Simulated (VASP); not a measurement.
# Ba2SiO4 (Pnma) in VASP: electric field gradients with PBE

Aim: the electric field gradients of Ba2SiO4 with PBE.

All numbers are computed with VASP 6.6.1; they aren't measurements. Logs are shortened: lines on timing, memory, paths and dates and some standing lists are left out, and cuts for length are marked.

### 1 Starting point

Symmetry: Pnma, No. 62, orthorhombic system. The conventional cell has a = 7.559 Å, b = 5.828 Å, c = 10.284 Å, α = 90.00°, β = 90.00°, γ = 90.00°. Around Ba (site symmetry m) lie 7 O at 2.70 to 2.86 Å. Around Ba (site symmetry m) lie 5 O at 2.66 to 2.93 Å. Si (site symmetry m) is surrounded by 4 O at 1.63 to 1.65 Å. O (site symmetry 1) is surrounded by 1 Si at 1.64 Å. Around O (site symmetry m) lie 1 Si at 1.65 Å. Around O (site symmetry m) lie 1 Si at 1.63 Å.

The cell comes from a database or a generator and needn't be the stable form of this composition.

### 2 Electric field gradients, PBE

The input, INCAR:

```
SYSTEM = Ba2SiO4
PREC = Accurate
ENCUT = 520
EDIFF = 1E-8
ISMEAR = -1
SIGMA = 0.02
LREAL = Auto
LASPH = .True.
NELM = 100
ALGO = Fast
ISIF = 2
LWAVE = .False.
LCHARG = .False.
GGA = PE
LEFG = .True.
NBANDS = 116
```

The input, KPOINTS:

```
Automatic mesh
0
Gamma
  3 4 2
  0 0 0
```

The input, POSCAR:

```
Ba2SiO4
1.0
    7.5594090900      0.0000000000      0.0000000000
    0.0000000000      5.8278150800      0.0000000000
    0.0000000000      0.0000000000     10.2839053900
Ba Si O
8 4 16
Direct
    0.4918755800      0.2500000000      0.8063470800
    0.5081244200      0.7500000000      0.1936529200
    0.9918755800      0.2500000000      0.6936529200
    0.0081244200      0.7500000000      0.3063470800
    0.6602165700      0.2500000000      0.4148828800
    0.3397834300      0.7500000000      0.5851171200
    0.1602165700      0.2500000000      0.0851171200
    0.8397834300      0.7500000000      0.9148828800
    0.7283460900      0.2500000000      0.0800598500
    0.2716539100      0.7500000000      0.9199401500
    0.2283460900      0.2500000000      0.4199401500
    0.7716539100      0.7500000000      0.5800598500
    0.1934957600      0.9801520100      0.8490742100
    0.8065042400      0.4801520100      0.1509257900
    0.6934957600      0.5198479900      0.6509257900
    0.3065042400      0.0198479900      0.3490742100
    0.8065042400      0.0198479900      0.1509257900
    0.1934957600      0.5198479900      0.8490742100
    0.3065042400      0.4801520100      0.3490742100
    0.6934957600      0.9801520100      0.6509257900
    0.8072664300      0.2500000000      0.9303466100
    0.1927335700      0.7500000000      0.0696533900
    0.3072664300      0.2500000000      0.5696533900
    0.6927335700      0.7500000000      0.4303466100
    0.9873468200      0.7500000000      0.5838530100
    0.0126531800      0.2500000000      0.4161469900
    0.4873468200      0.7500000000      0.9161469900
    0.5126531800      0.2500000000      0.0838530100
```

Potentials or basis: VASP PAW PBE potentials, release 64 (Ba_sv, Si, O).

Launch:

```bash
$ cat potpaw_PBE.64/Ba_sv/POTCAR potpaw_PBE.64/Si/POTCAR potpaw_PBE.64/O/POTCAR > POTCAR
$ mpirun -np 1 vasp_std > vasp.out
```

OUTCAR:

```text
SYSTEM = Ba2SiO4
   PREC = Accurate
   ENCUT = 520
   EDIFF = 1E-8
   ISMEAR = -1
   LREAL = Auto
   LASPH = .True.
   NELM = 100
   ISIF = 2
   GGA = PE

 ion  position               nearest neighbor table
   1  0.492  0.250  0.806-  21 2.70  20 2.71  15 2.71  13 2.78  18 2.78  23 2.81  28 2.86  27 3.13
                            27 3.13   9 3.33  10 3.55  10 3.55   7 3.81   6 3.87   6 3.87   3 3.95
   2  0.508  0.750  0.194-  22 2.70  19 2.71  16 2.71  14 2.78  17 2.78  24 2.81  27 2.86  28 3.13
                            28 3.13  10 3.33   9 3.55   9 3.55   8 3.81   5 3.87   5 3.87   4 3.95
   3  0.992  0.250  0.694-  23 2.70  18 2.71  13 2.71  20 2.78  15 2.78  21 2.81  26 2.86  25 3.13
                            25 3.13  11 3.33  12 3.55  12 3.55   5 3.81   8 3.87   8 3.87   1 3.95
   4  0.008  0.750  0.306-  24 2.70  17 2.71  14 2.71  19 2.78  16 2.78  22 2.81  25 2.86  26 3.13
                            26 3.13  12 3.33  11 3.55  11 3.55   6 3.81   7 3.87   7 3.87   2 3.95
   5  0.660  0.250  0.415-  26 2.66  20 2.90  15 2.90  24 2.93  24 2.93  16 3.07  19 3.07  23 3.11
                            14 3.22  17 3.22  11 3.27  12 3.48  12 3.48   9 3.48   3 3.81   2 3.87
   6  0.340  0.750  0.585-  25 2.66  19 2.90  16 2.90  23 2.93  23 2.93  20 3.07  15 3.07  24 3.11
                            13 3.22  18 3.22  12 3.27  11 3.48  11 3.48  10 3.48   4 3.81   1 3.87
   7  0.160  0.250  0.085-  28 2.66  18 2.90  13 2.90  22 2.93  22 2.93  14 3.07  17 3.07  21 3.11
                            16 3.22  19 3.22   9 3.27  10 3.48  10 3.48  11 3.48   1 3.81   4 3.87
   8  0.840  0.750  0.915-  27 2.66  17 2.90  14 2.90  21 2.93  21 2.93  18 3.07  13 3.07  22 3.11
                            15 3.22  20 3.22  10 3.27   9 3.48   9 3.48  12 3.48   2 3.81   3 3.87
   9  0.728  0.250  0.080-  28 1.63  17 1.64  14 1.64  21 1.65   7 3.27   1 3.33   8 3.48   8 3.48
[... 9 lines left out ...]
  15  0.693  0.520  0.651-  12 1.64   1 2.71   3 2.78   5 2.90   6 3.07   8 3.22
  16  0.307  0.020  0.349-  11 1.64   2 2.71   4 2.78   6 2.90   5 3.07   7 3.22
  17  0.807  0.020  0.151-   9 1.64   4 2.71   2 2.78   8 2.90   7 3.07   5 3.22
  18  0.193  0.520  0.849-  10 1.64   3 2.71   1 2.78   7 2.90   8 3.07   6 3.22
  19  0.307  0.480  0.349-  11 1.64   2 2.71   4 2.78   6 2.90   5 3.07   7 3.22
  20  0.693  0.980  0.651-  12 1.64   1 2.71   3 2.78   5 2.90   6 3.07   8 3.22
  21  0.807  0.250  0.930-   9 1.65   1 2.70   3 2.81   8 2.93   8 2.93   7 3.11
  22  0.193  0.750  0.070-  10 1.65   2 2.70   4 2.81   7 2.93   7 2.93   8 3.11
  23  0.307  0.250  0.570-  11 1.65   3 2.70   1 2.81   6 2.93   6 2.93   5 3.11
  24  0.693  0.750  0.430-  12 1.65   4 2.70   2 2.81   5 2.93   5 2.93   6 3.11
  25  0.987  0.750  0.584-  12 1.63   6 2.66   4 2.86   3 3.13   3 3.13
  26  0.013  0.250  0.416-  11 1.63   5 2.66   3 2.86   4 3.13   4 3.13
  27  0.487  0.750  0.916-  10 1.63   8 2.66   2 2.86   1 3.13   1 3.13
  28  0.513  0.250  0.084-   9 1.63   7 2.66   1 2.86   2 3.13   2 3.13

  LATTYP: Found a simple orthorhombic cell.
 ALAT       =     5.8278150800
 B/A-ratio  =     1.2971257643
 C/A-ratio  =     1.7646245203

  Lattice vectors:

 A1 = (   0.0000000000,  -5.8278150800,   0.0000000000)
[... 1570 lines left out ...]
 -----------------------------------------------------------------------------
  energy-cutoff  :      520.00
  volume of cell :      453.06
      direct lattice vectors                 reciprocal lattice vectors
     7.559409090  0.000000000  0.000000000     0.132285472  0.000000000  0.000000000
     0.000000000  5.827815080  0.000000000     0.000000000  0.171590894  0.000000000
     0.000000000  0.000000000 10.283905390     0.000000000  0.000000000  0.097239323

 POSITION                                       TOTAL-FORCE (eV/Angst)
 -----------------------------------------------------------------------------------
      3.71829      1.45695      8.29240         0.016780     -0.000000      0.025260
      3.84112      4.37086      1.99151        -0.016780     -0.000000     -0.025260
      7.49799      1.45695      7.13346         0.016780     -0.000000     -0.025260
      0.06142      4.37086      3.15044        -0.016780     -0.000000      0.025260
      4.99085      1.45695      4.26662         0.024590     -0.000000      0.027456
      2.56856      4.37086      6.01729        -0.024590      0.000000     -0.027456
[... 20 lines left out ...]
      3.68405      4.37086      9.42157         0.482859     -0.000000     -0.012960
      3.87536      1.45695      0.86234        -0.482859      0.000000      0.012960
 -----------------------------------------------------------------------------------
    total drift:                                0.000000      0.000000      0.000000

  FREE ENERGIE OF THE ION-ELECTRON SYSTEM (eV)
  ---------------------------------------------------
  free  energy   TOTEN  =      -199.0836774707 eV

  energy  without entropy=     -199.0836774707  energy(sigma->0) =     -199.08367747

 Electric field gradients (V/A^2)
---------------------------------------------------------------------
 ion       V_xx      V_yy      V_zz      V_xy      V_xz      V_yz
---------------------------------------------------------------------
   1     -84.120    87.110    -2.990     0.000    20.262    -0.000
   2     -84.120    87.110    -2.990    -0.000    20.262    -0.000
   3     -84.120    87.110    -2.990    -0.000   -20.262    -0.000
   4     -84.120    87.110    -2.990     0.000   -20.262    -0.000
   5     -54.723    -5.006    59.729    -0.000    15.867     0.000
   6     -54.723    -5.006    59.729    -0.000    15.867    -0.000
[... 20 lines left out ...]
  27      33.028   -18.744   -14.284    -0.000    -0.408    -0.000
  28      33.028   -18.744   -14.284     0.000    -0.408    -0.000
---------------------------------------------------------------------

 Electric field gradients after diagonalization (V/A^2)
 (convention: |V_zz| > |V_xx| > |V_yy|)
----------------------------------------------------------------------
 ion       V_xx      V_yy      V_zz     asymmetry (V_yy - V_xx)/ V_zz
----------------------------------------------------------------------
   1      87.110     1.789   -88.899       0.960
   2      87.110     1.789   -88.899       0.960
   3      87.110     1.789   -88.899       0.960
   4      87.110     1.789   -88.899       0.960
   5     -56.882    -5.006    61.888       0.838
   6     -56.882    -5.006    61.888       0.838
[... 20 lines left out ...]
  27     -18.744   -14.287    33.031       0.135
  28     -18.744   -14.287    33.031       0.135
----------------------------------------------------------------------

           NMR quadrupolar parameters

 Cq : quadrupolar parameter    Cq=e*Q*V_zz/h
 eta: asymmetry parameters     (V_yy - V_xx)/ V_zz
 Q  : nuclear electric quadrupole moment in mb (millibarn)
----------------------------------------------------------------------
 ion       Cq(MHz)       eta       Q (mb)
----------------------------------------------------------------------
   1      -0.215       0.960       1.000
   2      -0.215       0.960       1.000
   3      -0.215       0.960       1.000
   4      -0.215       0.960       1.000
   5       0.150       0.838       1.000
   6       0.150       0.838       1.000
[... 20 lines left out ...]
  27       0.080       0.135       1.000
  28       0.080       0.135       1.000
----------------------------------------------------------------------
```

OSZICAR:

```text
N       E                     dE             d eps       ncg     rms          rms(c)
DAV:   1     0.139085106845E+04    0.13909E+04   -0.98309E+04  2784   0.155E+03
DAV:   2    -0.117623278356E+03   -0.15085E+04   -0.14633E+04  3664   0.334E+02
DAV:   3    -0.222582085961E+03   -0.10496E+03   -0.10435E+03  3192   0.942E+01
[... 22 lines left out ...]
RMM:  26    -0.199083677353E+03   -0.26559E-07   -0.26988E-07  3269   0.650E-04    0.385E-04
RMM:  27    -0.199083677377E+03   -0.23658E-07   -0.13906E-07  2916   0.465E-04    0.389E-04
RMM:  28    -0.199083677398E+03   -0.21033E-07   -0.63637E-08  2559   0.342E-04    0.333E-04
RMM:  29    -0.199083677463E+03   -0.64654E-07   -0.41575E-08  2680   0.427E-04    0.123E-04
RMM:  30    -0.199083677471E+03   -0.78999E-08   -0.16724E-08  2063   0.196E-04
   1 F= -.19908368E+03 E0= -.19908368E+03  d E =-.252673E-11
```

It took 23 min on 1 thread of Intel Xeon 6975P-C (Granite Rapids), shared host; peak memory 0.72 GiB.

What came out:

- Free energy: -199.0837 eV
- Pressure: 3.0 GPa
- Largest force: 0.483 eV/Å
- Band gap on the k mesh: 4.76 eV, direct

Forces on the atoms (eV/Å):
```
Ba   0.017  0.000  0.025
Ba  -0.017  0.000 -0.025
Ba   0.017  0.000 -0.025
Ba  -0.017  0.000  0.025
Ba   0.025  0.000  0.027
Ba  -0.025  0.000 -0.027
Ba   0.025  0.000 -0.027
Ba  -0.025  0.000  0.027
Si  -0.030  0.000 -0.015
Si   0.030  0.000  0.015
Si  -0.030  0.000  0.015
Si   0.030  0.000 -0.015
O   -0.181  0.390 -0.202
O    0.181  0.390  0.202
O   -0.181 -0.390  0.202
O    0.181 -0.390 -0.202
O    0.181 -0.390  0.202
O   -0.181 -0.390 -0.202
O    0.181  0.390 -0.202
O   -0.181  0.390  0.202
O    0.165  0.000 -0.432
O   -0.165  0.000  0.432
O    0.165  0.000  0.432
O   -0.165  0.000 -0.432
O    0.483  0.000  0.013
O   -0.483  0.000 -0.013
O    0.483  0.000 -0.013
O   -0.483  0.000  0.013
```

Electric field gradients, principal values (V/Å²):
```
 atom      Vxx      Vyy      Vzz
 1 Ba    1.789   87.110  -88.899
 2 Ba    1.789   87.110  -88.899
 3 Ba    1.789   87.110  -88.899
 4 Ba    1.789   87.110  -88.899
 5 Ba   -5.006  -56.882   61.888
 6 Ba   -5.006  -56.882   61.888
 7 Ba   -5.006  -56.882   61.888
 8 Ba   -5.006  -56.882   61.888
 9 Si   -1.115   -8.125    9.239
10 Si   -1.115   -8.125    9.239
11 Si   -1.115   -8.125    9.239
12 Si   -1.115   -8.125    9.239
 13 O   -9.164  -17.620   26.784
 14 O   -9.164  -17.620   26.784
 15 O   -9.164  -17.620   26.784
 16 O   -9.164  -17.620   26.784
 17 O   -9.164  -17.620   26.784
 18 O   -9.164  -17.620   26.784
 19 O   -9.164  -17.620   26.784
 20 O   -9.164  -17.620   26.784
 21 O  -12.204  -19.698   31.903
 22 O  -12.204  -19.698   31.903
 23 O  -12.204  -19.698   31.903
 24 O  -12.204  -19.698   31.903
 25 O  -14.287  -18.744   33.031
 26 O  -14.287  -18.744   33.031
 27 O  -14.287  -18.744   33.031
 28 O  -14.287  -18.744   33.031
```

Caveat: spin-orbit coupling is left out, which moves the levels of the heavy elements; an odd mesh through Γ misses points on the zone boundary, where band edges often lie.
